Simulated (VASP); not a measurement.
# TaO3 (Pm-3m) in VASP: a series of runs, part 2 of 2

VASP 6.6.1. The steps go on from the part before.

## 3. Single point, r2SCAN, collinear spin, ferromagnetic start

File POSCAR:

```
TaO3
1.0
    3.9603443700      0.0000000000      0.0000000000
    0.0000000000      3.9603443700      0.0000000000
    0.0000000000      0.0000000000      3.9603443700
Ta O
1 3
Direct
    0.5000000000      0.5000000000      0.5000000000
    0.0000000000      0.5000000000      0.5000000000
    0.5000000000      0.5000000000      0.0000000000
    0.5000000000      0.0000000000      0.5000000000
```

File INCAR.step1:

```
SYSTEM = TaO3
ALGO = Normal
EDIFF = 1E-4
ENCUT = 520
GGA = PE
ISMEAR = 0
ISPIN = 2
LASPH = .True.
LCHARG = .False.
LMAXMIX = 4
LREAL = .False.
LWAVE = .True.
MAGMOM = 0 0.39 0.39 0.39
NBANDS = 26
NELM = 150
PREC = Accurate
SIGMA = 0.1
```

File INCAR.step2:

```
SYSTEM = TaO3
ALGO = Normal
EDIFF = 1E-6
ENCUT = 520
ISIF = 2
ISMEAR = 0
ISPIN = 2
ISTART = 1
LASPH = .True.
LCHARG = .False.
LMAXMIX = 4
LMIXTAU = .True.
LORBIT = 11
LREAL = .False.
LWAVE = .False.
MAGMOM = 0 0.39 0.39 0.39
METAGGA = R2SCAN
NBANDS = 26
NELM = 150
PREC = Accurate
SIGMA = 0.1
```

File KPOINTS:

```
k-points
0
Gamma
  8 8 8
  0 0 0
```

Potentials or basis: VASP PAW PBE potentials, release 64 (Ta_pv, O).

Started as:

```
$ cat potpaw_PBE.64/Ta_pv/POTCAR potpaw_PBE.64/O/POTCAR > POTCAR
$ cp INCAR.step1 INCAR
$ mpirun -np 1 vasp_std > vasp.out
$ cp INCAR.step2 INCAR
$ mpirun -np 1 vasp_std > vasp.out
```

OUTCAR:

```text
SYSTEM = TaO3
   EDIFF = 1E-6
   ENCUT = 520
   ISIF = 2
   ISMEAR = 0
   ISPIN = 2
   ISTART = 1
   LASPH = .True.
   LORBIT = 11
   LREAL = .False.
   METAGGA = R2SCAN
   NELM = 150
   PREC = Accurate

 ion  position               nearest neighbor table
   1  0.500  0.500  0.500-   2 1.98   3 1.98   4 1.98   3 1.98   4 1.98   2 1.98
   2  0.000  0.500  0.500-   1 1.98   1 1.98
   3  0.500  0.500  0.000-   1 1.98   1 1.98
   4  0.500  0.000  0.500-   1 1.98   1 1.98

  LATTYP: Found a simple cubic cell.
 ALAT       =     3.9603443700

  Lattice vectors:

 A1 = (   3.9603443700,   0.0000000000,   0.0000000000)
 A2 = (   0.0000000000,   3.9603443700,   0.0000000000)
 A3 = (   0.0000000000,   0.0000000000,   3.9603443700)

Analysis of symmetry for initial positions (statically):
=====================================================================
 Subroutine PRICEL returns:
 Original cell was already a primitive cell.

 Routine SETGRP: Setting up the symmetry group for a
 simple cubic supercell.

[... 901 lines left out ...]
      6     -18.6671      1.00000
[... 685 lines left out ...]
     25      14.3126      0.00000
     26      14.8665      0.00000

 [... further k-points ...]
[... 5 lines left out ...]
  --------------------------------------------------------------------------------------
  -------------------------------------------------------------------------------------
  Total       -1.6103919     -1.6103919     -1.6103919     -0.0000000      0.0000000     -0.0000000
  in kB      -41.5377834    -41.5377834    -41.5377834     -0.0000000      0.0000000     -0.0000000
  external PRESSURE =     -41.5377834 kB  Pullay stress =       0.0000000 kB

 VOLUME and BASIS-vectors are now :
 -----------------------------------------------------------------------------
  energy-cutoff  :      520.00
  volume of cell :       62.12
      direct lattice vectors                 reciprocal lattice vectors
     3.960344370  0.000000000  0.000000000     0.252503294  0.000000000  0.000000000
     0.000000000  3.960344370  0.000000000     0.000000000  0.252503294  0.000000000
     0.000000000  0.000000000  3.960344370     0.000000000  0.000000000  0.252503294

 POSITION                                       TOTAL-FORCE (eV/Angst)
 -----------------------------------------------------------------------------------
      1.98017      1.98017      1.98017         0.000000      0.000000      0.000000
      0.00000      1.98017      1.98017         0.000000      0.000000      0.000000
      1.98017      1.98017      0.00000         0.000000      0.000000      0.000000
      1.98017      0.00000      1.98017         0.000000      0.000000      0.000000
 -----------------------------------------------------------------------------------
    total drift:                                0.000000      0.000000     -0.000000

  FREE ENERGIE OF THE ION-ELECTRON SYSTEM (eV)
  ---------------------------------------------------
  free  energy   TOTEN  =       -76.1177026843 eV

  energy  without entropy=      -76.1097473556  energy(sigma->0) =      -76.11372502

 total charge

# of ion       s       p       d       tot
------------------------------------------
    1        0.360   6.361   2.000   8.721
    2        1.582   3.450   0.000   5.031
    3        1.582   3.450   0.000   5.031
    4        1.582   3.450   0.000   5.031
--------------------------------------------------
tot          5.105  16.709   2.000  23.815

 magnetization (x)

# of ion       s       p       d       tot
------------------------------------------
    1       -0.006  -0.009  -0.128  -0.143
    2        0.006   0.329   0.000   0.335
    3        0.006   0.329   0.000   0.335
    4        0.006   0.329   0.000   0.335
--------------------------------------------------
tot          0.012   0.977  -0.128   0.861
```

OUTCAR.step1:

```text
SYSTEM = TaO3
   EDIFF = 1E-4
   ENCUT = 520
   GGA = PE
   ISMEAR = 0
   ISPIN = 2
[... 1641 lines left out ...]
      1.98017      1.98017      1.98017         0.000000      0.000000      0.000000
      0.00000      1.98017      1.98017         0.000000      0.000000      0.000000
      1.98017      1.98017      0.00000         0.000000      0.000000      0.000000
      1.98017      0.00000      1.98017         0.000000      0.000000      0.000000
 -----------------------------------------------------------------------------------
    total drift:                                0.000000      0.000000     -0.000000

  FREE ENERGIE OF THE ION-ELECTRON SYSTEM (eV)
  ---------------------------------------------------
  free  energy   TOTEN  =       -35.7558470692 eV

  energy  without entropy=      -35.7471607944  energy(sigma->0) =      -35.75150393
```

OSZICAR.step1:

```text
N       E                     dE             d eps       ncg     rms          rms(c)
DAV:   1     0.217811962844E+03    0.21781E+03   -0.15509E+04  3648   0.106E+03
DAV:   2    -0.293560137164E+02   -0.24717E+03   -0.23740E+03  4570   0.308E+02
DAV:   3    -0.418234955621E+02   -0.12467E+02   -0.12271E+02  4320   0.691E+01
DAV:   4    -0.419284332965E+02   -0.10494E+00   -0.10489E+00  4362   0.707E+00
DAV:   5    -0.419294894948E+02   -0.10562E-02   -0.10561E-02  4366   0.707E-01    0.355E+01
DAV:   6    -0.358892137050E+02    0.60403E+01   -0.16267E+01  3916   0.317E+01    0.122E+01
DAV:   7    -0.357900234548E+02    0.99190E-01   -0.74107E-01  4146   0.636E+00    0.948E+00
DAV:   8    -0.357616190863E+02    0.28404E-01   -0.29968E-01  4314   0.443E+00    0.371E+00
DAV:   9    -0.357581199070E+02    0.34992E-02   -0.30967E-02  4392   0.146E+00    0.706E-01
DAV:  10    -0.357556723256E+02    0.24476E-02   -0.55650E-03  4470   0.534E-01    0.257E-01
DAV:  11    -0.357558384107E+02   -0.16609E-03   -0.14375E-03  3918   0.257E-01    0.947E-02
DAV:  12    -0.357558470692E+02   -0.86585E-05   -0.86061E-05  3210   0.761E-02
   1 F= -.35755847E+02 E0= -.35751504E+02  d E =-.868627E-02  mag=     0.9975
```

Run time: 3.1 min. Hardware: 1 thread of Intel Xeon Platinum 8488C (Sapphire Rapids), shared host; peak memory 0.25 GiB.

Results:

```
Free energy                                           : -76.1177 eV
Pressure                                              : -4.2 GPa
Band gap on the k mesh                                : zero (filled and empty bands overlap)
Net moment                                            : 1.00 μB per cell
Site moments                                          : Ta -0.14; O +0.34 μB
Valence electrons inside the program's atomic spheres : Ta 8.72; O 5.03
```

Caveat: the PAW data sets were made with another functional, which shifts forces and pressure a little; spin-orbit coupling is left out, which moves the levels of the heavy elements.

## 4. Single point, r2SCAN, collinear spin, ferromagnetic start

POSCAR is that of step 3.

File INCAR.step1:

```
  PREC = Accurate
  ENCUT = 520
  ISMEAR = 0
  SIGMA = 0.1
  LREAL = False
  LASPH = True
  NELM = 150
  ISPIN = 2
  MAGMOM = 0 0.39 0.39 0.39
  LMAXMIX = 4
  NBANDS = 26
  GGA = PE
  ALGO = Normal
  EDIFF = 1E-4
  LWAVE = True
  LCHARG = False
```

File INCAR.step2:

```
  PREC = Accurate
  ENCUT = 520
  EDIFF = 1E-6
  ISMEAR = 0
  SIGMA = 0.1
  LREAL = False
  LASPH = True
  NELM = 150
  ALGO = Normal
  ISIF = 2
  LWAVE = False
  LCHARG = False
  ISPIN = 2
  MAGMOM = 0 0.39 0.39 0.39
  LORBIT = 11
  LMAXMIX = 4
  METAGGA = R2SCAN
  LMIXTAU = True
  NBANDS = 26
  ISTART = 1
```

File KPOINTS:

```
regular mesh
0
Gamma
  10 10 10
```

Potentials or basis: VASP PAW PBE potentials, release 64 (Ta_pv, O).

Started as:

```
$ cat potpaw_PBE.64/Ta_pv/POTCAR potpaw_PBE.64/O/POTCAR > POTCAR
$ cp INCAR.step1 INCAR
$ mpirun -np 1 vasp_std > vasp.out
$ cp INCAR.step2 INCAR
$ mpirun -np 1 vasp_std > vasp.out
```

OUTCAR:

```text
PREC = Accurate
   ENCUT = 520
   EDIFF = 1E-6
   ISMEAR = 0
   LREAL = False
   LASPH = True
   NELM = 150
   ISIF = 2
   ISPIN = 2
   LORBIT = 11
   METAGGA = R2SCAN
   ISTART = 1

 ion  position               nearest neighbor table
   1  0.500  0.500  0.500-   2 1.98   3 1.98   4 1.98   3 1.98   4 1.98   2 1.98
   2  0.000  0.500  0.500-   1 1.98   1 1.98
   3  0.500  0.500  0.000-   1 1.98   1 1.98
   4  0.500  0.000  0.500-   1 1.98   1 1.98
[... 1622 lines left out ...]
  energy-cutoff  :      520.00
  volume of cell :       62.12
      direct lattice vectors                 reciprocal lattice vectors
     3.960344370  0.000000000  0.000000000     0.252503294  0.000000000  0.000000000
     0.000000000  3.960344370  0.000000000     0.000000000  0.252503294  0.000000000
     0.000000000  0.000000000  3.960344370     0.000000000  0.000000000  0.252503294

 POSITION                                       TOTAL-FORCE (eV/Angst)
 -----------------------------------------------------------------------------------
      1.98017      1.98017      1.98017         0.000000      0.000000      0.000000
      0.00000      1.98017      1.98017         0.000000      0.000000      0.000000
      1.98017      1.98017      0.00000         0.000000      0.000000      0.000000
      1.98017      0.00000      1.98017         0.000000      0.000000      0.000000
 -----------------------------------------------------------------------------------
    total drift:                                0.000000      0.000000     -0.000000

  FREE ENERGIE OF THE ION-ELECTRON SYSTEM (eV)
  ---------------------------------------------------
  free  energy   TOTEN  =       -76.1113800600 eV

  energy  without entropy=      -76.0998380894  energy(sigma->0) =      -76.10560907

 total charge

# of ion       s       p       d       tot
------------------------------------------
    1        0.360   6.361   2.000   8.721
    2        1.582   3.450   0.000   5.031
    3        1.582   3.450   0.000   5.031
    4        1.582   3.450   0.000   5.031
--------------------------------------------------
tot          5.105  16.710   2.000  23.815

 magnetization (x)

# of ion       s       p       d       tot
------------------------------------------
    1       -0.006  -0.009  -0.128  -0.143
    2        0.006   0.329   0.000   0.335
    3        0.006   0.329   0.000   0.335
    4        0.006   0.329   0.000   0.335
--------------------------------------------------
tot          0.012   0.977  -0.128   0.861
```

OSZICAR.step1:

```text
N       E                     dE             d eps       ncg     rms          rms(c)
DAV:   1     0.217273292858E+03    0.21727E+03   -0.15413E+04  5832   0.105E+03
DAV:   2    -0.293623240928E+02   -0.24664E+03   -0.23682E+03  7264   0.309E+02
DAV:   3    -0.418174886824E+02   -0.12455E+02   -0.12283E+02  7030   0.689E+01
DAV:   4    -0.419243209116E+02   -0.10683E+00   -0.10678E+00  6934   0.711E+00
DAV:   5    -0.419253586295E+02   -0.10377E-02   -0.10377E-02  6914   0.694E-01    0.355E+01
DAV:   6    -0.358823098358E+02    0.60430E+01   -0.16243E+01  6172   0.317E+01    0.122E+01
DAV:   7    -0.357845298054E+02    0.97780E-01   -0.75830E-01  6660   0.639E+00    0.948E+00
DAV:   8    -0.357570248466E+02    0.27505E-01   -0.29828E-01  6818   0.442E+00    0.373E+00
DAV:   9    -0.357525924916E+02    0.44324E-02   -0.30271E-02  7048   0.144E+00    0.702E-01
DAV:  10    -0.357501613466E+02    0.24311E-02   -0.55503E-03  6940   0.532E-01    0.253E-01
DAV:  11    -0.357503095200E+02   -0.14817E-03   -0.14216E-03  6288   0.257E-01    0.865E-02
DAV:  12    -0.357503278004E+02   -0.18280E-04   -0.89118E-05  4878   0.785E-02
   1 F= -.35750328E+02 E0= -.35743877E+02  d E =-.129009E-01  mag=     0.9821
```

Wall time 4.9 min (1 thread of Intel Xeon Platinum 8488C (Sapphire Rapids), shared host); peak memory 0.29 GiB.

What came out:

```yaml
Free_energy: -76.1114 eV
Pressure: -4.1 GPa
Band_gap_on_the_k_mesh: zero (filled and empty bands overlap)
Net_moment: 1.00 μB per cell
Site_moments: Ta -0.14; O +0.34 μB
Valence_electrons_inside_the_program's_atomic_spheres: Ta 8.72; O 5.03
```

Levels at points of the mesh, in eV from the Fermi level:
Spin up:
```
           k point  band 13  band 14  band 15  band 16  band 17  band 18
(0.00, 0.00, 0.00)    -1.02    -1.02    -1.02     3.32     3.32     3.32
(0.50, 0.00, 0.00)    -1.55    -1.10    -1.10     3.39     5.74     5.74
(0.50, 0.50, 0.00)    -1.90    -1.83    -0.40     5.78     5.78     7.22
(0.50, 0.50, 0.50)    -0.39    -0.39    -0.39     7.25     7.25     7.25
```
Spin down:
```tsv
k point	band 10	band 11	band 12	band 13	band 14	band 15	band 16	band 17	band 18	band 19
(0.00, 0.00, 0.00)	-0.31	-0.31	-0.31	-0.31	-0.31	-0.31	3.14	3.14	3.14	7.18
(0.50, 0.00, 0.00)	-1.86	-1.86	-1.48	-0.57	-0.29	-0.29	3.20	5.95	5.95	7.55
(0.50, 0.50, 0.00)	-2.01	-2.01	-1.53	-0.98	-0.98	0.73	5.99	5.99	7.41	8.73
(0.50, 0.50, 0.50)	-3.82	-3.82	-3.82	0.74	0.74	0.74	7.44	7.44	7.44	9.69
```

Caveat: the PAW data sets were made with another functional, which shifts forces and pressure a little; spin-orbit coupling is left out, which moves the levels of the heavy elements.

## 5. Summary

| k mesh | gap on the mesh (eV) | pressure (GPa) | moment (μB) |
| --- | --- | --- | --- |
| 6 × 6 × 6 | none | -4.1 | 1.00 |
| 8 × 8 × 8 | none | -4.2 | 1.00 |
| 10 × 10 × 10 | none | -4.1 | 1.00 |

Alike in all rows: task single point; level r2SCAN; potentials or basis VASP PAW PBE potentials, release 64 (Ta_pv, O); spin collinear, ferromagnetic start; cell as given; cutoff (eV) 520; smearing gaussian 0.1 eV.

Every run on the cell as given and a fine mesh finds a metal.

Caveats: the PAW data sets were made with another functional, which shifts forces and pressure a little; spin-orbit coupling is left out, which moves the levels of the heavy elements.

Absolute energies hang on the potentials; compare differences alone.
